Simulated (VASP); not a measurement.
# TiFe (Pm-3m) in VASP: single point with r2SCAN

Aim: the single point of TiFe with r2SCAN.

Program: VASP 6.6.1. These are calculated values, not measurements. Logs are shortened: lines on timing, memory, paths and dates and some standing lists are left out, and cuts for length are marked.

## Step 1: The cell of the first run

It takes space group Pm-3m (No. 221, cubic). The conventional cell has a = 2.989 Å, b = 2.989 Å, c = 2.989 Å, α = 90.00°, β = 90.00°, γ = 90.00°. Ti (site symmetry m-3m) has 8 Fe at 2.59 Å and 6 Ti at 2.99 Å within 3.4 Å. Fe (site symmetry m-3m) has 8 Ti at 2.59 Å and 6 Fe at 2.99 Å within 3.4 Å.

## Step 2: Single point, r2SCAN, collinear spin, ferrimagnetic start

File POSCAR:

```
TiFe
1.0
    2.9893819869      0.0000000000      0.0000000000
    0.0000000000      2.9893819869      0.0000000000
    0.0000000000      0.0000000000      2.9893819869
Ti Fe
1 1
Direct
    0.5000000000      0.5000000000      0.5000000000
    0.0000000000      0.0000000000      0.0000000000
```

File INCAR.step1:

```
PREC = Accurate ; ENCUT = 520
ISMEAR = 0 ; SIGMA = 0.1
LREAL = False ; LASPH = True
NELM = 150 ; ISPIN = 2
MAGMOM = -0.97 2.31 ; LMAXMIX = 4
NBANDS = 21 ; GGA = PE
ALGO = Normal ; EDIFF = 1E-4
LWAVE = True ; LCHARG = False
```

File INCAR.step2:

```
PREC = Accurate ; ENCUT = 520
EDIFF = 1E-6 ; ISMEAR = 0
SIGMA = 0.1 ; LREAL = False
LASPH = True ; NELM = 150
ALGO = Normal ; ISIF = 2
LWAVE = False ; LCHARG = False
ISPIN = 2 ; MAGMOM = -0.97 2.31
LORBIT = 11 ; LMAXMIX = 4
METAGGA = R2SCAN ; LMIXTAU = True
NBANDS = 21 ; ISTART = 1
```

File KPOINTS:

```
regular mesh
0
Gamma
  14 14 14
```

Potentials or basis: VASP PAW PBE potentials, release 64 (Ti_sv, Fe).

Started as:

```bash
$ cat potpaw_PBE.64/Ti_sv/POTCAR potpaw_PBE.64/Fe/POTCAR > POTCAR
$ cp INCAR.step1 INCAR
$ mpirun -np 1 vasp_std > vasp.out
$ cp INCAR.step2 INCAR
$ mpirun -np 1 vasp_std > vasp.out
```

OUTCAR:

```text
PREC = Accurate
   ENCUT = 520
   EDIFF = 1E-6
   ISMEAR = 0
   LREAL = False
   LASPH = True
   NELM = 150
   ISIF = 2
   ISPIN = 2
   LORBIT = 11
   METAGGA = R2SCAN
   ISTART = 1

 ion  position               nearest neighbor table
   1  0.500  0.500  0.500-   2 2.59   2 2.59   2 2.59   2 2.59   2 2.59   2 2.59   2 2.59   2 2.59

   2  0.000  0.000  0.000-   1 2.59   1 2.59   1 2.59   1 2.59   1 2.59   1 2.59   1 2.59   1 2.59

  LATTYP: Found a simple cubic cell.
 ALAT       =     2.9893819869

  Lattice vectors:

 A1 = (   2.9893819869,   0.0000000000,   0.0000000000)
 A2 = (   0.0000000000,   2.9893819869,   0.0000000000)
 A3 = (   0.0000000000,   0.0000000000,   2.9893819869)

Analysis of symmetry for initial positions (statically):
=====================================================================
 Subroutine PRICEL returns:
 Original cell was already a primitive cell.

 Routine SETGRP: Setting up the symmetry group for a
 simple cubic supercell.

 Subroutine GETGRP returns: Found 48 space group operations
 (whereof 48 operations were pure point group operations)
 out of a pool of 48 trial point group operations.

The static configuration has the point symmetry O_h .

Analysis of symmetry for dynamics (positions and initial velocities):
=====================================================================
 Subroutine PRICEL returns:
 Original cell was already a primitive cell.

 Routine SETGRP: Setting up the symmetry group for a
 simple cubic supercell.

 Subroutine GETGRP returns: Found 48 space group operations
 (whereof 48 operations were pure point group operations)
 out of a pool of 48 trial point group operations.

The dynamic configuration has the point symmetry O_h .

Analysis of structural, dynamic, and magnetic symmetry:
=====================================================================
 Subroutine PRICEL returns:
 Original cell was already a primitive cell.

 Routine SETGRP: Setting up the symmetry group for a
 simple cubic supercell.

 Subroutine GETGRP returns: Found 48 space group operations
 (whereof 48 operations were pure point group operations)
 out of a pool of 48 trial point group operations.

The overall configuration has the point symmetry O_h .

 Subroutine INISYM returns: Found 48 space group operations
 (whereof 48 operations are pure point group operations),
 and found     1 'primitive' translations

----------------------------------------------------------------------------------------

                                     Primitive cell

  volume of cell :      26.7143

  direct lattice vectors                    reciprocal lattice vectors
     2.989381987  0.000000000  0.000000000     0.334517303  0.000000000  0.000000000
     0.000000000  2.989381987  0.000000000     0.000000000  0.334517303  0.000000000
     0.000000000  0.000000000  2.989381987     0.000000000  0.000000000  0.334517303

  length of vectors
     2.989381987  2.989381987  2.989381987     0.334517303  0.334517303  0.334517303

  position of ions in fractional coordinates (direct lattice)
     0.500000000  0.500000000  0.500000000
     0.000000000  0.000000000  0.000000000

  ion indices of the primitive-cell ions
   primitive index   ion index
                 1           1
                 2           2

----------------------------------------------------------------------------------------

 KPOINTS: regular mesh

Automatic generation of k-mesh.
 Grid dimensions read from file:
 generate k-points for:   14   14   14

 Generating k-lattice:

  Cartesian coordinates                     Fractional coordinates (reciprocal lattice)
     0.023894093  0.000000000  0.000000000     0.071428571  0.000000000  0.000000000
     0.000000000  0.023894093  0.000000000     0.000000000  0.071428571  0.000000000
     0.000000000  0.000000000  0.023894093     0.000000000  0.000000000  0.071428571

  Length of vectors
     0.023894093  0.023894093  0.023894093

  Shift w.r.t. Gamma in fractional coordinates (k-lattice)
     0.000000000  0.000000000  0.000000000

 Subroutine IBZKPT returns following result:
 ===========================================

 Found    120 irreducible k-points:

 Following reciprocal coordinates:
            Coordinates               Weight
  0.000000  0.000000  0.000000      1.000000
  0.071429  0.000000  0.000000      6.000000
  0.142857  0.000000  0.000000      6.000000
  0.214286  0.000000  0.000000      6.000000
  0.285714  0.000000  0.000000      6.000000
  0.357143  0.000000  0.000000      6.000000
[... 16 lines left out ...]
  0.285714  0.214286  0.000000     24.000000
  0.357143  0.214286  0.000000     24.000000
 [... further k-points ...]
   k-points           NKPTS =    120   k-points in BZ     NKDIM =    120   number of bands    NBANDS=     21
   number of dos      NEDOS =    301   number of ions     NIONS =      2
   total plane-waves  NPLWV =  13824
   dimension x,y,z NGX =    24 NGY =   24 NGZ =   24
   dimension x,y,z NGXF=    48 NGYF=   48 NGZF=   48
   ions per type =               1   1
   NGX,Y,Z   is equivalent  to a cutoff of  13.35, 13.35, 13.35 a.u.
   NGXF,Y,Z  is equivalent  to a cutoff of  26.69, 26.69, 26.69 a.u.
 SYSTEM =  unknown system
   PREC   = accura    normal or accurate (medium, high low for compatibility)
   ISTART =      1    job   : 0-new  1-cont  2-samecut
   ICHARG =      0    charge: 1-file 2-atom 10-const
   ISPIN  =      2    spin polarized calculation?
   LNONCOLLINEAR =      F non collinear calculations
   LSORBIT =      F    spin-orbit coupling
   LASPH  =      T    aspherical Exc in radial PAW
   ENCUT  =  520.0 eV  38.22 Ry    6.18 a.u.   5.56  5.56  5.56*2*pi/ulx,y,z
   NELM   =    150;   NELMIN=  2; NELMDL=  0     # of ELM steps
   EDIFF  = 0.1E-05   stopping-criterion for ELM
   LREAL  =      F    real-space projection
   EDIFFG = 0.1E-04   stopping-criterion for IOM
   NSW    =      0    number of steps for IOM
   IBRION =     -1    ionic relax: 0-MD 1-quasi-New 2-CG
   NFREE  =      0    steps in history (QN), initial steepest desc. (CG)
   ISIF   =      2    stress and relaxation
   ISYM   =      2    0-nonsym 1-usesym 2-fastsym
   POTIM  = 0.5000    time-step for ionic-motion
   TEBEG  =    0.0;   TEEND  =   0.0 temperature during run
   PSTRESS=    0.0 pullay stress
   NELECT =      20.0000    total number of electrons
   NUPDOWN=      -1.0000    fix difference up-down
   EMIN   =  10.00;   EMAX   =-10.00  energy-range for DOS
   EFERMI =   0.00;   METHOD = LEGACY
   ISMEAR =     0;   SIGMA  =   0.10  broadening in eV -4-tet -1-fermi 0-gaus
   EFERMI_NEDOS =   21; number of points for ismear=-14 and -15
   IALGO  =     38    algorithm
   IMIX   =      4    mixing-type and parameters
     AMIX     =   0.40;   BMIX     =  1.00
     AMIX_MAG =   1.60;   BMIX_MAG =  1.00
  volume/ion in A,a.u.               =      13.36        90.14
  Fermi-wavevector in a.u.,A,eV,Ry     =   1.486518  2.809111 30.065268  2.209735
  Thomas-Fermi vector in A             =   2.599794
   LORBIT       =     11    0 simple, 1 ext, 2 COOP (PROOUT), +10 PAW based schemes
   METAGGA = R2SCAN    functional components
   LHFCALC =     F    Hartree Fock is set to
   AEXX    =    0.0000 exact exchange contribution
   IVDW    =     0    specifies the selected vdW correction
   LEPSILON=     F    determine dielectric tensor
   LRPA    =     F    only Hartree local field effects (RPA)
 spin polarized calculation
 Gauss-broadening in eV      SIGMA  =   0.10
  energy-cutoff  :      520.00
  volume of cell :       26.71
 maximum number of plane-waves:       739
 NGX is ok and might be reduce to    24
   NGX = 11   NGY = 11   NGZ = 11

 number of electron      19.9999996 magnetization      -0.0004012

 Free energy of the ion-electron system (eV)
  ---------------------------------------------------
  ext. energy  EPLUGINS =         0.00000000
  ---------------------------------------------------
  free energy    TOTEN  =       -27.76036968 eV

  energy without entropy =      -27.75898726  energy(sigma->0) =      -27.75967847

 E-fermi :   8.0123     XC(G=0): -13.6204

 val. band max:        8.0086847920   @ k =   0.5000   0.5000   0.1429
 cond. band min:       8.0220852379   @ k =   0.4286   0.0714   0.0714
 fundamental gap:      0.0134004459
 Fermi energy:         8.0123043839

 spin component 1

 k-point     1 :       0.0000    0.0000    0.0000
  band No.  band energies     occupation
      1     -51.3359      1.00000
      2     -26.3796      1.00000
      3     -26.3796      1.00000
      4     -26.3796      1.00000
      5       0.2526      1.00000
      6       4.4400      1.00000
[... 13 lines left out ...]
     20      24.3162      0.00000
     21      29.4117      0.00000
[... 529 lines left out ...]
 k-point    24 :       0.3571    0.2143    0.0000
  band No.  band energies     occupation
      1     -51.2974      1.00000
      2     -26.6143      1.00000
      3     -26.4741      1.00000
      4     -26.3510      1.00000
      5       3.1515      1.00000
      6       4.9697      1.00000
[... 13 lines left out ...]
     20      24.9784      0.00000
     21      26.9400      0.00000

 [... further k-points ...]

 spin component 2

 k-point     1 :       0.0000    0.0000    0.0000
  band No.  band energies     occupation
      1     -51.3447      1.00000
      2     -26.3883      1.00000
      3     -26.3883      1.00000
      4     -26.3883      1.00000
      5       0.2453      1.00000
      6       4.4445      1.00000
[... 13 lines left out ...]
     20      24.3154      0.00000
     21      29.4118      0.00000
[... 529 lines left out ...]
 k-point    24 :       0.3571    0.2143    0.0000
  band No.  band energies     occupation
      1     -51.3061      1.00000
      2     -26.6232      1.00000
      3     -26.4829      1.00000
      4     -26.3597      1.00000
      5       3.1461      1.00000
      6       4.9717      1.00000
[... 13 lines left out ...]
     20      24.9743      0.00000
     21      26.9339      0.00000

 [... further k-points ...]
[... 5 lines left out ...]
  --------------------------------------------------------------------------------------
  -------------------------------------------------------------------------------------
  Total       -1.5327699     -1.5327699     -1.5327699     -0.0000000     -0.0000000      0.0000000
  in kB      -91.9270448    -91.9270448    -91.9270448     -0.0000000     -0.0000000      0.0000000
  external PRESSURE =     -91.9270448 kB  Pullay stress =       0.0000000 kB

 VOLUME and BASIS-vectors are now :
 -----------------------------------------------------------------------------
  energy-cutoff  :      520.00
  volume of cell :       26.71
      direct lattice vectors                 reciprocal lattice vectors
     2.989381987  0.000000000  0.000000000     0.334517303  0.000000000  0.000000000
     0.000000000  2.989381987  0.000000000     0.000000000  0.334517303  0.000000000
     0.000000000  0.000000000  2.989381987     0.000000000  0.000000000  0.334517303

 POSITION                                       TOTAL-FORCE (eV/Angst)
 -----------------------------------------------------------------------------------
      1.49469      1.49469      1.49469         0.000000      0.000000      0.000000
      0.00000      0.00000      0.00000         0.000000      0.000000      0.000000
 -----------------------------------------------------------------------------------
    total drift:                                0.000000      0.000000     -0.000000

  FREE ENERGIE OF THE ION-ELECTRON SYSTEM (eV)
  ---------------------------------------------------
  free  energy   TOTEN  =       -27.7603696787 eV

  energy  without entropy=      -27.7589872551  energy(sigma->0) =      -27.75967847

 total charge

# of ion       s       p       d       tot
------------------------------------------
    1        2.251   6.205   1.797  10.253
    2        0.508   0.509   6.316   7.333
--------------------------------------------------
tot          2.758   6.714   8.113  17.586

 magnetization (x)

# of ion       s       p       d       tot
------------------------------------------
    1       -0.000  -0.001  -0.007  -0.007
    2        0.000  -0.001   0.011   0.010
--------------------------------------------------
tot         -0.000  -0.001   0.004   0.003
```

Wall time 13 min (1 thread of Oxide Virtual Turin-like, shared host); peak memory 0.2 GiB.

Results:

```
Free energy                                           : -27.7604 eV
Pressure                                              : -9.2 GPa
Band gap on the k mesh                                : zero (filled and empty bands overlap)
Net moment                                            : 0.00 μB per cell
Valence electrons inside the program's atomic spheres : Ti 10.25; Fe 7.33
```

Levels at points of the mesh, in eV from the Fermi level:
Spin up:
```csv
k point,band 8,band 9,band 10,band 11,band 12,band 13
"(0.00, 0.00, 0.00)",-1.15,-1.15,-1.15,1.47,1.47,3.17
"(0.50, 0.00, 0.00)",-1.27,-1.27,-0.67,-0.49,0.97,0.97
"(0.50, 0.50, 0.00)",-2.24,0.31,0.67,0.81,0.81,1.73
"(0.50, 0.50, 0.50)",-1.91,-1.91,-1.91,0.34,0.34,3.60
```
Spin down:
| k point | band 7 | band 8 | band 9 | band 10 | band 11 | band 12 | band 13 | band 14 |
| --- | --- | --- | --- | --- | --- | --- | --- | --- |
| (0.00, 0.00, 0.00) | -3.57 | -1.15 | -1.15 | -1.15 | 1.48 | 1.48 | 3.16 | 3.16 |
| (0.50, 0.00, 0.00) | -1.84 | -1.26 | -1.26 | -0.66 | -0.50 | 0.96 | 0.96 | 1.04 |
| (0.50, 0.50, 0.00) | -2.24 | -2.24 | 0.33 | 0.68 | 0.81 | 0.81 | 1.73 | 3.08 |
| (0.50, 0.50, 0.50) | -2.33 | -1.92 | -1.92 | -1.92 | 0.37 | 0.37 | 3.59 | 3.59 |

Caveat: the cell stands under tension; the moments typed at the start vanished in this run; the PAW data sets were made with another functional, which shifts forces and pressure a little.
